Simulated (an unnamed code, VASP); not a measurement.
**FeSi2 (Linzhiite): VASP beside the unnamed code**

One calculation is typed for both programs; each brings its own data sets and cutoff. How far apart do they land?

Calculated with the unnamed code; plane waves, with VASP 6.6.1 beside it; relaxation of cell and atoms at r2SCAN.

### Step 1. Starting point

It takes space group P4/mmm (No. 123, tetragonal). The conventional cell has a = 2.696 Å, b = 2.696 Å, c = 5.147 Å, α = 90.00°, β = 90.00°, γ = 90.00°. Nearest to Fe lie 8 Si at 2.36 Å. Nearest to Si lie 1 Si at 2.35 Å and 4 Fe at 2.36 Å. Farther neighbours are not listed.

### Step 2. The unnamed code: relaxation of cell and atoms, r2SCAN

The unnamed code runs on its default PAW (the set named soft_2) files.

The relaxed volume is the usual yardstick between codes: its relative difference is about their pressure difference at one cell divided by the bulk modulus.

Input file input.yaml:

```yaml
crystal:
  lattice:
    - [2.696, 0.0, 0.0]
    - [0.0, 2.696, 0.0]
    - [0.0, 0.0, 5.147]
  atoms:
    - { symbol: Fe, position: [0.5, 0.5, 0.0], spin: 3.0 }
    - { symbol: Si, position: [0.0, 0.0, 0.2717] }
    - { symbol: Si, position: [0.0, 0.0, 0.7283] }
hamiltonian:
  xc: r2scan
  pseudopotentials: { kind: paw }
magnetization:
  spin_polarized: true
kpoints:
  mp_grid: { grid: [8, 8, 5] }
scf:
  occupations: { method: fermi_dirac, width: 0.05 }
relax:
  f_tol: 0.01
  max_steps: 60
  cell: { stress_tol: 0.05 }
output:
  forces: true
  stress: true
```

The run is started by

```
dft run input.yaml --threads 4 --pin off --max-ram 9216MiB --backend cpu --events-out ev --progress --plain --runs-dir out
```

Numbers of over 12 decimals in the logs are rounded to 6 here.

What it wrote:

```text
Engine: dft, x86_64-unknown-linux-gnu
Pseudopotentials: kind: paw
Pseudopotential: Fe, paw, valence charge 16, recommended cutoff 500 eV (meta_gga), Fe.paw
Pseudopotential: Si, paw, valence charge 4, recommended cutoff 500 eV (meta_gga), Si.paw
Functional definition: r2SCAN
  parameter k0 = 0.174
  parameter k1 = 0.065
  parameter a1 = 4.9479
  exchange = r2scan_x(k0 = k0, k1 = k1, a1 = a1)
  correlation = r2scan_c
Crystal: 3 atoms, lattice volume = 37.411 Å³
Basis set: ecut = 500 eV, 935 PW (Γ), exchange–correlation on 80×80×160 points (64 copies of the dense FFT grid, shifted against one another)
Bands: 18, of which v1, the nominal top of the filled ones, is band 12 counted from 1 (11 counted from 0)
Symmetry: 16 space group operations
Space group: P4/mmm (ITA 123), of the structure as read, at distance tolerance 3.3e-5 Å
Magnetic group: BNS 123.339 (UNI 999), of the structure as read, at distance tolerance 3.3e-5 Å
k-points: 45 of 320
Non-local potential: Fe, projectors of the file, l = 0: 3, l = 1: 2, l = 2: 3, l = 3: 1
Non-local potential: Si, projectors of the file, l = 0: 2, l = 1: 2, l = 2: 2
PAW form: soft (Blöchl's): semilocal exchange-correlation on the pseudo side does not see the compensation charge
PAW frozen core: Fe, regenerated for the run's functional (the file was generated under x = pbe(κ = 0.804, μ = 0.219515), c = pbe(β = 0.066725))
PAW frozen core: Si, regenerated for the run's functional (the file was generated under x = pbe(κ = 0.804, μ = 0.219515), c = pbe(β = 0.066725))
PAW one-centre angular grid: Fe, 590 points (default); XC on 160 Gauss nodes
PAW one-centre angular grid: Si, 302 points (default); XC on 160 Gauss nodes
Initial density: superposition of atomic densities (chi_scale 0.1, normalization cell)
Starting moments: Σ|m| = 3 μB on 1 of 3 sites
Initial wavefunctions: pseudopotential atomic-orbital guess
Functional: x = r2scan, c = r2scan; τ floored in thin density (d = 2e-4 eV/Å³)
SCF iter   1: F=—  HF=-5762.260588 eV  |F-HF|=—  |Δ(HF+E_count)|=         —  Δρ=5.80e-2 (↑5.80e-2 ↓3.30e-2)  dr2=1.57e0  dr2_τ=2.63e-2  dr2_m=3.19e-1  M=1.874 μB ∫|m|=2.607 μB  β_m=0.80  ethr=3.10e-3  ⟨swp⟩=6.2  Hψ=8673  notcnv=0
Mixer restart at iter 1: flushing history
preconditioner: auto → none  [metal: Δε(μ)=0.027 eV  Ē_g=9.897 eV  σ=0.050 eV  W_gap=0.13  n_scr=8 (ndim 8)  ℏωp=24.3 eV  f_vac=0.000  D(μ)=1.69/eV (n_scr^D=16)  sad-step TF]
SCF iter   2: F=—  HF=-5762.446729 eV  |F-HF|=—  |Δ(HF+E_count)|=   1.86e-1  Δρ=2.45e-2 (↑1.85e-2 ↓2.45e-2)  dr2=1.13e0  dr2_τ=2.45e-3  dr2_m=4.00e-2  M=1.745 μB ∫|m|=2.527 μB  β_m=1.00  ethr=3.10e-3  ⟨swp⟩=2.4  Hψ=3374  notcnv=0  defer=86  κ⁻¹=1.0e0(r=1)
SCF iter   3: F=—  HF=-5763.021221 eV  |F-HF|=—  |Δ(HF+E_count)|=   5.74e-1  Δρ=1.51e-2 (↑1.51e-2 ↓1.36e-2)  dr2=1.86e-1  dr2_τ=1.14e-3  dr2_m=1.48e-2  M=1.649 μB ∫|m|=2.450 μB  β_m=1.00  ethr=3.10e-3  ⟨swp⟩=2.5  Hψ=2541  notcnv=0  defer=86  κ⁻¹=3.7e-1(r=2)
SCF iter   4: F=—  HF=-5765.283228 eV  |F-HF|=—  |Δ(HF+E_count)|=         —  Δρ=1.40e-1 (↑1.40e-1 ↓1.02e-1)  dr2=5.69e-1  dr2_τ=6.75e-2  dr2_m=4.91e0  M=0.111 μB ∫|m|=0.583 μB  β_m=1.00  ethr=7.76e-4  ⟨swp⟩=2.1  Hψ=2775  notcnv=0  defer=87
Mixer restart at iter 4: flushing history
SCF iter   5: F=—  HF=-5766.074358 eV  |F-HF|=—  |Δ(HF+E_count)|=   7.91e-1  Δρ=1.23e-1 (↑1.23e-1 ↓1.01e-1)  dr2=1.89e1  dr2_τ=3.98e-2  dr2_m=6.22e-2  M=0.400 μB ∫|m|=0.631 μB  β_m=0.30  ethr=2.08e-4  ⟨swp⟩=4.5  Hψ=5005  notcnv=0  defer=86
SCF iter   6: F=—  HF=-5765.883569 eV  |F-HF|=—  |Δ(HF+E_count)|=   1.91e-1  Δρ=9.12e-2 (↑9.12e-2 ↓6.02e-2)  dr2=8.70e0  dr2_τ=2.76e-2  dr2_m=8.74e-2  M=0.123 μB ∫|m|=0.327 μB  β_m=0.67  ethr=2.08e-4  ⟨swp⟩=4.2  Hψ=5802  notcnv=0  defer=107  κ⁻¹=1.0e0(r=1)
SCF iter   7: F=—  HF=-5764.624419 eV  |F-HF|=—  |Δ(HF+E_count)|=    1.26e0  Δρ=6.96e-3 (↑6.23e-3 ↓6.96e-3)  dr2=7.90e-3  dr2_τ=3.40e-4  dr2_m=1.29e-2  M=0.198 μB ∫|m|=0.380 μB  β_m=1.00  ethr=2.08e-4  ⟨swp⟩=4.6  Hψ=5039  notcnv=0  defer=94  κ⁻¹=1.4e-4(r=2)
SCF iter   8: F=—  HF=-5764.629718 eV  |F-HF|=—  |Δ(HF+E_count)|=   5.30e-3  Δρ=3.56e-3 (↑1.68e-3 ↓3.56e-3)  dr2=1.02e-2  dr2_τ=4.35e-5  dr2_m=8.21e-4  M=0.197 μB ∫|m|=0.347 μB  β_m=1.00  ethr=3.29e-5  ⟨swp⟩=2.1  Hψ=3162  notcnv=0  defer=91  κ⁻¹=1.2e-4(r=3)
SCF iter   9: F=—  HF=-5764.644354 eV  |F-HF|=—  |Δ(HF+E_count)|=   1.46e-2  Δρ=1.27e-3 (↑1.27e-3 ↓1.23e-3)  dr2=3.08e-3  dr2_τ=8.36e-6  dr2_m=5.96e-6  M=0.194 μB ∫|m|=0.319 μB  β_m=1.00  ethr=3.29e-5  ⟨swp⟩=2.2  Hψ=2372  notcnv=0  defer=95  κ⁻¹=3.7e-6(r=4)
SCF iter  10: F=—  HF=-5764.655288 eV  |F-HF|=—  |Δ(HF+E_count)|=   1.09e-2  Δρ=5.19e-4 (↑3.26e-4 ↓5.19e-4)  dr2=2.85e-4  dr2_τ=1.41e-6  dr2_m=8.94e-6  M=0.191 μB ∫|m|=0.300 μB  β_m=1.00  ethr=1.29e-5  ⟨swp⟩=2.1  Hψ=2959  notcnv=0  defer=96  κ⁻¹=4.7e-7(r=5)
SCF iter  11: F=—  HF=-5764.657019 eV  |F-HF|=—  |Δ(HF+E_count)|=   1.73e-3  Δρ=1.55e-4 (↑1.37e-4 ↓1.55e-4)  dr2=8.67e-6  dr2_τ=1.65e-7  dr2_m=2.40e-6  M=0.189 μB ∫|m|=0.293 μB  β_m=1.00  ethr=1.19e-6  ⟨swp⟩=2.1  Hψ=2777  notcnv=0  defer=96  κ⁻¹=4.6e-8(r=6)
SCF iter  12: F=—  HF=-5764.657401 eV  |F-HF|=—  |Δ(HF+E_count)|=   3.83e-4  Δρ=6.75e-5 (↑6.75e-5 ↓6.48e-5)  dr2=5.28e-7  dr2_τ=1.47e-8  dr2_m=9.94e-7  M=0.189 μB ∫|m|=0.289 μB  β_m=1.00  ethr=3.61e-8  ⟨swp⟩=2.5  Hψ=2901  notcnv=0  defer=96  κ⁻¹=7.9e-9(r=7)
SCF iter  13: F=—  HF=-5764.657447 eV  |F-HF|=—  |Δ(HF+E_count)|=   4.55e-5  Δρ=3.48e-5 (↑3.48e-5 ↓1.51e-5)  dr2=2.10e-7  dr2_τ=2.23e-9  dr2_m=1.71e-7  M=0.188 μB ∫|m|=0.287 μB  β_m=1.00  ethr=2.20e-9  ⟨swp⟩=2.6  Hψ=2960  notcnv=0  defer=96  κ⁻¹=4.7e-10(r=8)
SCF iter  14: F=—  HF=-5764.657452 eV  |F-HF|=—  |Δ(HF+E_count)|=   5.50e-6  Δρ=2.09e-5 (↑2.09e-5 ↓1.05e-5)  dr2=4.34e-8  dr2_τ=5.54e-10  dr2_m=8.00e-8  M=0.188 μB ∫|m|=0.286 μB  β_m=1.00  ethr=8.77e-10  ⟨swp⟩=2.1  Hψ=2729  notcnv=0  defer=96  κ⁻¹=1.4e-9(r=8)
SCF iter  15: F=—  HF=-5764.657454 eV  |F-HF|=—  |Δ(HF+E_count)|=   1.76e-6  Δρ=9.58e-6 (↑9.58e-6 ↓4.17e-6)  dr2=1.31e-8  dr2_τ=1.34e-10  dr2_m=1.40e-8  M=0.188 μB ∫|m|=0.286 μB  β_m=1.00  ethr=1.81e-10  ⟨swp⟩=2.4  Hψ=2784  notcnv=0  defer=96  κ⁻¹=7.7e-8(r=8)
SCF iter  16: F=—  HF=-5764.657455 eV  |F-HF|=—  |Δ(HF+E_count)|=   6.09e-7  Δρ=5.38e-6 (↑5.38e-6 ↓3.23e-6)  dr2=2.52e-9  dr2_τ=6.30e-11  dr2_m=4.76e-9  M=0.188 μB ∫|m|=0.286 μB  β_m=1.00  ethr=5.46e-11  ⟨swp⟩=2.3  Hψ=2784  notcnv=0  defer=96  κ⁻¹=3.5e-8(r=8)
SCF iter  17: F=—  HF=-5764.657455 eV  |F-HF|=—  |Δ(HF+E_count)|=   2.19e-7  Δρ=2.18e-6 (↑2.18e-6 ↓1.34e-6)  dr2=4.49e-10  dr2_τ=1.19e-11  dr2_m=6.08e-10  M=0.188 μB ∫|m|=0.286 μB  β_m=1.00  ethr=1.05e-11  ⟨swp⟩=3.1  Hψ=3342  notcnv=0  defer=96  κ⁻¹=6.8e-8(r=8)
SCF iter  18: F=-5764.657455 eV  HF=-5764.657455 eV  |F-HF|=9.13e-10  |Δ(HF+E_count)|=   1.58e-8  Δρ=1.16e-6 (↑1.16e-6 ↓5.36e-7)  dr2=1.14e-9  dr2_τ=4.89e-12  dr2_m=5.73e-11  M=0.188 μB ∫|m|=0.286 μB  ethr=1.87e-12  ⟨swp⟩=1.3  Hψ=5345  notcnv=0
SCF 1 converged in 18 iterations: F = -5764.657455 eV  dr2 = 1.14e-9
  greatest PAW one-centre occupation: 1.002 electrons in one spin orbital (limit 2), on the Fe atom at site 0 (counted from 0), in its partial waves of l = 1
relax step   1: F+E_penalty+E_count = -5764.65745505 eV  Δ(F+E_penalty+E_count) = +0.000e0 eV  max|allowed force component| = 2.150e-1 eV/Å  Δτ_max = 0.0000 Å  P = -3.731 GPa  Ω = 37.411 Å³  (18 SCF iters, dr2 threshold 1.00e-7 eV, accepted)
[...]
relax step   2: F+E_penalty+E_count = -5764.66579520 eV  Δ(F+E_penalty+E_count) = -8.340e-3 eV  max|allowed force component| = 1.002e-1 eV/Å  Δτ_max = 0.0035 Å  P = -1.484 GPa  Ω = 37.038 Å³  energy of the carried Pulay correction = +1.266e-4 eV  (12 SCF iters, dr2 threshold 3.00e-7 eV, accepted)
[...]
relax step   3: F+E_penalty+E_count = -5764.66728871 eV  Δ(F+E_penalty+E_count) = -1.494e-3 eV  max|allowed force component| = 8.665e-4 eV/Å  Δτ_max = 0.0024 Å  P = +0.025 GPa  Ω = 36.786 Å³  energy of the carried Pulay correction = +2.132e-4 eV  (12 SCF iters, dr2 threshold 3.00e-7 eV, accepted)
[...]
relax step   4: F+E_penalty+E_count = -5764.66729121 eV  Δ(F+E_penalty+E_count) = -2.497e-6 eV  max|allowed force component| = 3.661e-5 eV/Å  Δτ_max = 0.0001 Å  P = -0.002 GPa  Ω = 36.788 Å³  energy of the carried Pulay correction = +2.125e-4 eV  (7 SCF iters, dr2 threshold 2.46e-8 eV, accepted)
[...]
relax step   5: F+E_penalty+E_count = -5764.66708669 eV  Δ(F+E_penalty+E_count) = +2.045e-4 eV  max|allowed force component| = 5.668e-5 eV/Å  Δτ_max = 0.0000 Å  P = -0.005 GPa  Ω = 36.788 Å³  stress off target by 7.67e-3 GPa  SCF on the basis re-selected at this cell (its energy is not comparable with the rows above)  (14 SCF iters)
basis re-selected at this cell: Δ(F+E_penalty+E_count) = +2.045e-4 eV, ΔP = -0.004 GPa vs the last step (what re-selecting the basis moved, of the pressure what is left beyond the Pulay correction that the steps carried, after the strain that the cell walked since its last selection, with what the two solves' SCF thresholds leave and, on support functions, any second-order correction that the steps lacked; it is no m [...]
SCF converged after 14 iterations
Stability not checked: this state was not tested for a lower state beside it, because the mixer in use, unlike msr1, does not test its closes by its own steps (another_mixer; see scf.mixing.algorithm and scf.lower_state_search)
Magnetization: 0.1930 μB (12.0965 up, 11.9035 down)
Absolute magnetization: 0.2939 μB (∫|ρ↑−ρ↓|, with the PAW one-centre terms)
Spin contamination: 0.0085 ħ² per cell (⟨S²⟩ above its minimum at these occupations)
Per-site moments (μB) at R_I (Å): [(0.227068, 0.968328), (-0.00843841, 0.964985), (-0.00843841, 0.964985)]
Free energy (F): -5764.667087 eV
Harris-Foulkes:  -5764.667087 eV  (|F-HF|=3.64e-12)
Internal energy: -5764.660158 eV  (E = F + TS)
E sigma→0 (E₀):  -5764.663622 eV
Entropy (-TS):   -0.006929 eV (-2.310 meV/atom)
Fermi energy:    14.458514 eV
--- Per-component energies (eV) ---
  E_band       = -244.674396
  E_kinetic    = 448.484990
  E_local      = -3508.170846  (includes V_loc(G=0)·N_el)
  E_nonlocal   = 262.989213
  E_hartree    = 1567.242295
  E_xc         = -222.162740
  E_vxc        = -277.328082  (∫ρ·V_xc dr)
  E_paw        = -2414.865163  (= ΣΔE_a)
  E_vpaw       = -322.163503  (= ΣTr[D̂ρ^β])
  E_aug_tail   = 0.000272  (compensation charges beyond the density's cutoff)
  E_vtau       = 17.028775  (kinetic-family band-sum trace: ∫τ·v_τ [+ j·A + Jᵃ·Aᵃ] dr)
  E_ewald      = -1897.735838
  E_core_change = -0.442341  (= ΣΔE_core)
  E_smearing   = -0.006929  (= −TS)
  E_closure    = -0.000000  (closes the sum)
  Σ components = -5764.667087   (vs F -5764.667087, Δ=0.00e0)
--- Forces (eV/Å), atoms counted from 1 ---
  atom   1  Fe     0.00000000     0.00000000     0.00000000
  atom   2  Si     0.00000000     0.00000000     0.00005668
  atom   3  Si     0.00000000     0.00000000    -0.00005668
  max |Σ_I F_I| component: 8.67e-18 eV/Å
--- Stress (GPa, compression-positive) ---
       -0.007672       0.000000       0.000000
        0.000000      -0.007672       0.000000
        0.000000       0.000000       0.000308
  P = ⅓ Tr σ = -0.0050 GPa (-0.050 kbar)
--- Relaxed structure (4 steps of the walk, 4 accepted, 1 SCFs on fresh bases) ---
  F+E_penalty+E_count = -5764.66708669 eV   max|allowed force component| = 5.668e-5 eV/Å   (the final SCF, on the basis selected at the relaxed cell)
  cell:  # Å, volume = 36.7877 Å³
    - [2.686287, 0, 0.0]
    - [0, 2.686287, 0.0]
    - [0.0, 0.0, 5.097982]
  atoms:
    - { symbol: Fe, position: [0.5, 0.5, 0.0] }
    - { symbol: Si, position: [0, 0, 0.270561] }
    - { symbol: Si, position: [0, 0, 0.729439] }
```

It took 11 s on 4 threads of Intel Xeon Platinum 8375C at 2.90GHz (Ice Lake), shared host; peak memory 0.53 GiB.

(Continued in part 2 of 2.)

[Lines on the potential files, build, host, timing and source positions are cut from VASP's logs without a mark.]

[Logs are printed without paths, hosts, clocks, repeated set-up lines and the standing remarks that a program may print on its own settings, such as how far it seeks lower states.]

[Hosts, paths, dates, database ids (printed as entryN), source tags and the programs' standing remarks are cut or masked in the printed files.]
